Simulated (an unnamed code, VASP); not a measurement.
# HgF2 in two plane-wave programs

Wanted: the spread between two codes on one cell, functional and k mesh.

Calculated with the unnamed code; plane waves, with VASP 6.6.1 beside it; single point at PBEsol.

The database entry behind the starting cell differs from later determinations by our own check (an entry of 1933 in kX units), so it need not match the best structure at ambient conditions.

### 1. Set-up

It takes space group Fm-3m (No. 225, cubic). Conventional cell: a = 5.540 Å, b = 5.540 Å, c = 5.540 Å, α = 90.00°, β = 90.00°, γ = 90.00°. Hg has 8 F at 2.40 Å nearest. Nearest to F lie 4 Hg at 2.40 Å. Farther neighbours and most contacts between anions are not listed.

### 2. The unnamed code: single point, PBEsol

The unnamed code runs on its default PAW (the set named soft_2) files.

With cell and atoms fixed, the geometry can't cause a difference; cores, projectors, grids and the points listed under the comparison can.

input.yaml reads:

```yaml
crystal:
  lattice:
    - [0.0, 2.77, 2.77]
    - [2.77, 0.0, 2.77]
    - [2.77, 2.77, 0.0]
  atoms:
    - { symbol: Hg, position: [0.0, 0.0, 0.0] }
    - { symbol: F, position: [0.75, 0.75, 0.75] }
    - { symbol: F, position: [0.25, 0.25, 0.25] }
hamiltonian:
  xc: pbesol
  pseudopotentials: { kind: paw }
kpoints:
  mp_grid: { grid: [6, 6, 6] }
scf:
  occupations: { method: gaussian, width: 0.05 }
  n_extra_bands: 4
output:
  forces: true
  stress: true
  eigenvalues: true
```

Command:

```sh
$ dft run input.yaml --threads 2 --pin off --max-ram 4608MiB --backend cpu --events-out ev --progress --plain --runs-dir out
```

Numbers of over 12 decimals in the logs are rounded to 6 here.

What it wrote:

```text
scf.n_extra_bands = 4 over 17 filled bands (N_el = 34.0): the run solves 21 bands
Engine: dft, aarch64-unknown-linux-gnu
Pseudopotentials: kind: paw
Pseudopotential: Hg, paw, valence charge 20, recommended cutoff 420 eV (normal), Hg.paw
Pseudopotential: F, paw, valence charge 7, recommended cutoff 420 eV (normal), F.paw
Functional definition: PBEsol
  exchange = pbesol_x
  correlation = pbesol_c
Crystal: 3 atoms, lattice volume = 42.508 Å³
Basis set: ecut = 420 eV, 869 PW (Γ), exchange–correlation on 54×54×54 points (8 copies of the dense FFT grid, shifted against one another)
Bands: 21, of which v1, the nominal top of the filled ones, is band 17 counted from 1 (16 counted from 0)
Symmetry: 48 space group operations
Space group: Fm-3m (ITA 225), of the structure as read, at distance tolerance 3.5e-5 Å
k-points: 16 of 216
Non-local potential: Hg, projectors of the file, l = 0: 3, l = 1: 2, l = 2: 2, l = 3: 1
Non-local potential: F, projectors of the file, l = 0: 2, l = 1: 2, l = 2: 1
PAW form: soft (Blöchl's): semilocal exchange-correlation on the pseudo side does not see the compensation charge
PAW frozen core: Hg, regenerated for the run's functional, and the local potential with it (the file was generated under x = pbe(κ = 0.804, μ = 0.219515), c = pbe(β = 0.066725))
PAW frozen core: F, regenerated for the run's functional, and the local potential with it (the file was generated under x = pbe(κ = 0.804, μ = 0.219515), c = pbe(β = 0.066725))
PAW one-centre angular grid: Hg, 590 points (default); XC on 64 Gauss nodes
PAW one-centre angular grid: F, 110 points (default); XC on 64 Gauss nodes
Initial density: superposition of atomic densities (neutral atoms: chi_scale 0, normalization atom), corrected by the library's trained network
Initial wavefunctions: pseudopotential atomic-orbital guess
Functional: x = pbesol(κ = 0.804, μ = 0.123457), c = pbesol(β = 0.046)
SCF iter   1: F=—  HF=-15267.543230 eV  |F-HF|=—  |Δ(HF+E_count)|=         —  Δρ=1.64e-2  dr2=7.54e-2  ethr=1.77e-3  ⟨swp⟩=5.6  Hψ=1375  notcnv=0
preconditioner: auto → none  [insulator: Δε(μ)=0.671 eV  Ē_g=14.786 eV  σ=0.050 eV  W_gap=1.00  n_scr=14 (ndim 8)  ℏωp=29.0 eV  f_vac=0.141  D(μ)=0.00/eV (n_scr^D=0)  ε∞_Penn≈4.9]
SCF iter   2: F=—  HF=-15267.531167 eV  |F-HF|=—  |Δ(HF+E_count)|=   1.21e-2  Δρ=9.78e-3  dr2=2.67e-2  ethr=2.22e-4  ⟨swp⟩=2.0  Hψ=736  notcnv=0
SCF iter   3: F=—  HF=-15267.523665 eV  |F-HF|=—  |Δ(HF+E_count)|=   7.50e-3  Δρ=8.96e-4  dr2=1.91e-4  ethr=7.86e-5  ⟨swp⟩=2.1  Hψ=590  notcnv=0
SCF iter   4: F=—  HF=-15267.523670 eV  |F-HF|=—  |Δ(HF+E_count)|=   5.16e-6  Δρ=3.48e-4  dr2=1.69e-5  ethr=5.62e-7  ⟨swp⟩=2.6  Hψ=551  notcnv=0
SCF iter   5: F=—  HF=-15267.523641 eV  |F-HF|=—  |Δ(HF+E_count)|=   2.92e-5  Δρ=2.12e-5  dr2=1.02e-7  ethr=4.98e-8  ⟨swp⟩=2.5  Hψ=617  notcnv=0
SCF iter   6: F=-15267.523641 eV  HF=-15267.523641 eV  |F-HF|=3.11e-9  |Δ(HF+E_count)|=   6.78e-8  Δρ=4.24e-6  dr2=3.09e-9  ethr=2.94e-10  ⟨swp⟩=4.9  Hψ=1304  notcnv=0
SCF 1 converged in 6 iterations: F = -15267.523641 eV  dr2 = 3.09e-9
  greatest PAW one-centre occupation: 1.000 electrons in one spin orbital (limit 2), on the Hg atom at site 0 (counted from 0), in its partial waves of l = 0
SCF converged after 6 iterations
Free energy (F): -15267.523641 eV
Harris-Foulkes:  -15267.523641 eV  (|F-HF|=3.11e-9)
Internal energy: -15267.523641 eV  (E = F + TS)
E sigma→0 (E₀):  -15267.523641 eV
Fermi energy:    7.244736 eV
--- Per-component energies (eV) ---
  E_band       = -489.481148
  E_kinetic    = 1011.157016
  E_local      = -3819.214811  (includes V_loc(G=0)·N_el)
  E_nonlocal   = 229.012797
  E_hartree    = 1561.324207
  E_xc         = -372.553798
  E_vxc        = -459.752518  (∫ρ·V_xc dr)
  E_paw        = -10187.902318  (= ΣΔE_a)
  E_vpaw       = -573.334735  (= ΣTr[D̂ρ^β])
  E_aug_tail   = 0.004987  (compensation charges beyond the density's cutoff)
  E_ewald      = -3689.765260
  E_core_change = 0.413537  (= ΣΔE_core)
  E_smearing   = -0.000000  (= −TS)
  E_closure    = -0.000000  (closes the sum)
  Σ components = -15267.523641   (vs F -15267.523641, Δ=0.00e0)
--- Forces (eV/Å), atoms counted from 1 ---
  atom   1  Hg    -0.00000000     0.00000000     0.00000000
  atom   2  F     -0.00000000    -0.00000000    -0.00000000
  atom   3  F      0.00000000     0.00000000     0.00000000
  max |Σ_I F_I| component: 2.37e-30 eV/Å
--- Stress (GPa, compression-positive) ---
       -0.060308      -0.000000      -0.000000
       -0.000000      -0.060308       0.000000
       -0.000000      -0.000000      -0.060308
  P = ⅓ Tr σ = -0.0603 GPa (-0.603 kbar)
--- Band table (eV; the first three rows and the last of 16) ---
  k-point 0: bands = [... 13 lower, 5.3313, 6.8437, 6.8437, 6.8437, 7.6424, 18.5055, 18.5055, 18.5055]
  k-point 1: bands = [... 13 lower, 5.2720, 6.4390, 6.7751, 6.7751, 8.7609, 17.1267, 18.8659, 18.8659]
  k-point 2: bands = [... 13 lower, 4.9220, 5.3619, 6.7283, 6.7283, 10.4942, 15.6155, 19.6454, 19.6454]
  k-point 15: bands = [... 13 lower, 4.6821, 5.6815, 5.9329, 6.6801, 12.0440, 16.3581, 17.6852, 18.4333]
```

Elapsed: 1.2 s, on 2 threads of Arm Neoverse N1, shared host; peak memory 0.27 GiB.

The run ends at a pressure of -0.06 GPa.

### 3. VASP: single point, PBEsol

The same cell, functional, mesh and smearing now go to VASP, with its own data sets and cutoff.

Lines of VASP's logs that name or quote its potential files are left out.

INCAR reads:

```
SYSTEM = HgF2
PREC = Accurate
ENCUT = 520
EDIFF = 1E-05
NELM = 100
ISMEAR = 0
SIGMA = 0.05
LREAL = .FALSE.
ALGO = Normal
GGA = PS
NBANDS = 19
LORBIT = 11
LWAVE = .FALSE.
LCHARG = .FALSE.
KPAR = 4
```

POSCAR reads:

```
HgF2
1.0
    0.0000000000      2.7700000000      2.7700000000
    2.7700000000      0.0000000000      2.7700000000
    2.7700000000      2.7700000000      0.0000000000
Hg F
1 2
Direct
    0.0000000000      0.0000000000      0.0000000000
    0.7500000000      0.7500000000      0.7500000000
    0.2500000000      0.2500000000      0.2500000000
```

KPOINTS reads:

```
Automatic mesh
0
Gamma
6 6 6
0 0 0
```

The projector-augmented-wave data sets are Hg and F (PBE family, release 64).

Command:

```sh
$ mpirun -np 4 vasp_std
```

What it wrote:

```text
[banner, memory and clock lines left out]
running    4 mpi-ranks, on    1 nodes
 distrk:  each k-point on    1 cores,    4 groups
 distr:  one band on    1 cores,    1 groups

 POSCAR found type information on POSCAR HgF
 POSCAR found :  2 types and       3 ions
|                                                                             |
|               ----> ADVICE to this user running VASP <----                  |
|                                                                             |
|     You enforced a specific xc type in the INCAR file but a different       |
|     [... a line on the potential file left out ...]
|     I HOPE YOU KNOW WHAT YOU ARE DOING!                                     |
|                                                                             |

 LDA part: xc-table for (Slater+PW92), standard interpolation
 POSCAR, INCAR and KPOINTS ok, starting setup
 FFT: planning ... GRIDC
 FFT: planning ... GRID_SOFT
 FFT: planning ... GRID
 WAVECAR not read
 entering main loop
       N       E                     dE             d eps       ncg     rms          rms(c)
DAV:   1     0.204667982548E+03    0.20467E+03   -0.15191E+04   616   0.136E+03
DAV:   2    -0.870876204257E+00   -0.20554E+03   -0.19716E+03   641   0.351E+02
DAV:   3    -0.100905831826E+02   -0.92197E+01   -0.91863E+01   665   0.798E+01
DAV:   4    -0.101354615743E+02   -0.44878E-01   -0.44876E-01   665   0.585E+00
DAV:   5    -0.101356249214E+02   -0.16335E-03   -0.16335E-03   665   0.322E-01    0.105E+01
DAV:   6    -0.870742451628E+01    0.14282E+01   -0.38328E+00   758   0.297E+01    0.857E+00
DAV:   7    -0.869256411749E+01    0.14860E-01   -0.48522E-01   614   0.708E+00    0.508E+00
DAV:   8    -0.867062387392E+01    0.21940E-01   -0.11571E-01   629   0.334E+00    0.581E-01
DAV:   9    -0.866551283813E+01    0.51110E-02   -0.16342E-02   684   0.155E+00    0.126E-01
DAV:  10    -0.866574086985E+01   -0.22803E-03   -0.31028E-03   626   0.671E-01    0.898E-02
DAV:  11    -0.866578950416E+01   -0.48634E-04   -0.11613E-04   656   0.183E-01    0.509E-02
DAV:  12    -0.866581611559E+01   -0.26611E-04   -0.47237E-05   615   0.865E-02    0.750E-03
DAV:  13    -0.866581727980E+01   -0.11642E-05   -0.63611E-06   511   0.336E-02
   1 F= -.86658173E+01 E0= -.86658173E+01  d E =-.280643E-11
```

From OUTCAR (step 3):

```text
ion  position               nearest neighbor table
   1  0.000  0.000  0.000-   2 2.40   3 2.40   2 2.40   2 2.40   2 2.40   3 2.40   3 2.40   3 2.40

  LATTYP: Found a face centered cubic cell.
 ALAT       =     5.5400000000

 Subroutine GETGRP returns: Found 48 space group operations
 (whereof 48 operations were pure point group operations)

The static configuration has the point symmetry O_h .

 Found     16 irreducible k-points:

   k-points           NKPTS =     16   k-points in BZ     NKDIM =     16   number of bands    NBANDS=     19

   dimension x,y,z NGX =    30 NGY =   30 NGZ =   30
   dimension x,y,z NGXF=    60 NGYF=   60 NGZF=   60

   ENCUT  =  520.0 eV  38.22 Ry    6.18 a.u.   7.28  7.28  7.28*2*pi/ulx,y,z

   NELECT =      26.0000    total number of electrons

 k-points in reciprocal lattice and weights: Automatic mesh
   0.00000000  0.00000000  0.00000000       0.005
   0.16666667  0.00000000  0.00000000       0.037
   0.33333333  0.00000000  0.00000000       0.037
   0.50000000  0.00000000  0.00000000       0.019
   0.16666667  0.16666667  0.00000000       0.028
   0.33333333  0.16666667  0.00000000       0.111
   0.50000000  0.16666667  0.00000000       0.111
  -0.33333333  0.16666667  0.00000000       0.111
  -0.16666667  0.16666667  0.00000000       0.056
[...]
-0.33333333  0.33333333  0.16666667       0.111
  -0.33333333  0.50000000  0.16666667       0.056

 average (electrostatic) potential at core
       1 -40.7203       2 -78.0486       3 -78.0486

 E-fermi :  -0.8570

 k-point     1 :       0.0000    0.0000    0.0000
  band No.  band energies     occupation
    ...
      9      -2.5782      2.00000
     10      -2.5782      2.00000
     11      -1.0735      2.00000
     12      -1.0735      2.00000
     13      -1.0735      2.00000
     14      -0.3096      0.00000
     15      10.5873      0.00000
     16      10.5873      0.00000
     17      10.5873      0.00000
     18      14.2684      0.00000
    ...

 k-point     2 :       0.1667    0.0000    0.0000
  band No.  band energies     occupation
    ...
      9      -2.6399      2.00000
     10      -2.6399      2.00000
     11      -1.4789      2.00000
     12      -1.1420      2.00000
     13      -1.1420      2.00000
     14       0.8183      0.00000
     15       9.2041      0.00000
     16      10.9450      0.00000
     17      10.9450      0.00000
     18      16.1494      0.00000
    ...

 k-point     3 :       0.3333    0.0000    0.0000
  band No.  band energies     occupation
    ...
      9      -2.9919      2.00000
     10      -2.9919      2.00000
     11      -2.5546      2.00000
     12      -1.1885      2.00000
     13      -1.1885      2.00000
     14       2.5540      0.00000
     15       7.6947      0.00000
     16      11.7184      0.00000
     17      11.7184      0.00000
     18      16.8106      0.00000
    ...

  Total        0.1196300      0.1196300      0.1196300      0.0000000     -0.0000000     -0.0000000
  in kB        4.5090104      4.5090104      4.5090104      0.0000000     -0.0000000     -0.0000000
  external PRESSURE =       4.5090104 kB  Pullay stress =       0.0000000 kB

  energy-cutoff  :      520.00
  volume of cell :       42.51
      direct lattice vectors                 reciprocal lattice vectors
     0.000000000  2.770000000  2.770000000    -0.180505415  0.180505415  0.180505415
     2.770000000  0.000000000  2.770000000     0.180505415 -0.180505415  0.180505415
     2.770000000  2.770000000  0.000000000     0.180505415  0.180505415 -0.180505415

 POSITION                                       TOTAL-FORCE (eV/Angst)
 -----------------------------------------------------------------------------------
      0.00000      0.00000      0.00000        -0.000000     -0.000000      0.000000
      4.15500      4.15500      4.15500        -0.000000      0.000000      0.000000
      1.38500      1.38500      1.38500         0.000000     -0.000000     -0.000000
 -----------------------------------------------------------------------------------
    total drift:                                0.000000     -0.000000      0.000000

  FREE ENERGIE OF THE ION-ELECTRON SYSTEM (eV)
  ---------------------------------------------------
  free  energy   TOTEN  =        -8.6658172798 eV

  energy  without entropy=       -8.6658172798  energy(sigma->0) =       -8.66581728

 total charge
# of ion       s       p       d       tot
------------------------------------------
    1        0.379   0.228   9.578  10.186
    2        1.743   4.276   0.000   6.019
    3        1.743   4.276   0.000   6.019
--------------------------------------------------
tot          3.864   8.780   9.578  22.223

[... 3 further parts left out ...]
```

The run ends at a pressure of 0.45 GPa.

### 4. Side by side

Known differences besides the potentials themselves: the data sets hold 34 valence electrons in the unnamed code (default PAW (the set named soft_2) files) and 26 in VASP; the cutoff is 420 eV in the unnamed code and 520 eV in VASP; the unnamed code makes its cores anew for this functional, VASP keeps those of its PBE data sets; VASP leaves aspherical gradient terms in its spheres out (LASPH is not set), the unnamed code keeps them. Total energies have different zeros and are not compared.

Both answers:

```tsv
quantity	unnamed code	VASP	difference
pressure (GPa)	-0.06	0.45	-0.51
pressure without the unnamed code's Pulay correction (GPa)	-0.69	0.45	-1.14
gap on the k mesh (eV)	0.799	0.764	+0.035
```

A gap on the mesh is an upper bound, since the band edges may lie between its points; neither run holds spin-orbit coupling, which can move the band edges of a compound of Hg. The unnamed code's pressure holds a Pulay correction of 0.63 GPa; VASP's holds none.

### 5. Further runs

Further runs change the set-up of one program: the unnamed code's method, potentials or start, or VASP's data sets, cutoff or form of LDA. The table gives the unnamed code less VASP for each quantity, since a change that brings one quantity closer may part another.

```tsv
run	pressure (GPa)	gap on the k mesh (eV)
as above	-0.51	0.035
The unnamed code's all-electron LAPW method	-0.56	0.031
```

The further unnamed-code run took 8.9 s on 2 threads of Arm Neoverse N1, shared host.

### 6. Results

| Property | Result |
| --- | --- |
| difference in gap on the k mesh (single point, PBEsol) | 0.035 eV |
| difference in pressure (single point, PBEsol) | -0.51 GPa |

**Reading.** The difference in pressure is -0.51 GPa (single point, PBEsol), within the 1 GPa picked in this series as the mark of a large difference. For single point, PBEsol, no further run moves any of the tabulated differences by more than a quarter of its size. How closely two codes agree says nothing of how well the functional describes the real material.

[Lines on the potential files, build, host, timing and source positions are cut from VASP's logs without a mark.]

[Logs are printed without paths, hosts, clocks, repeated set-up lines and the standing remarks that a program may print on its own settings, such as how far it seeks lower states.]

[Hosts, paths, dates, database ids (printed as entryN), source tags and the programs' standing remarks are cut or masked in the printed files.]
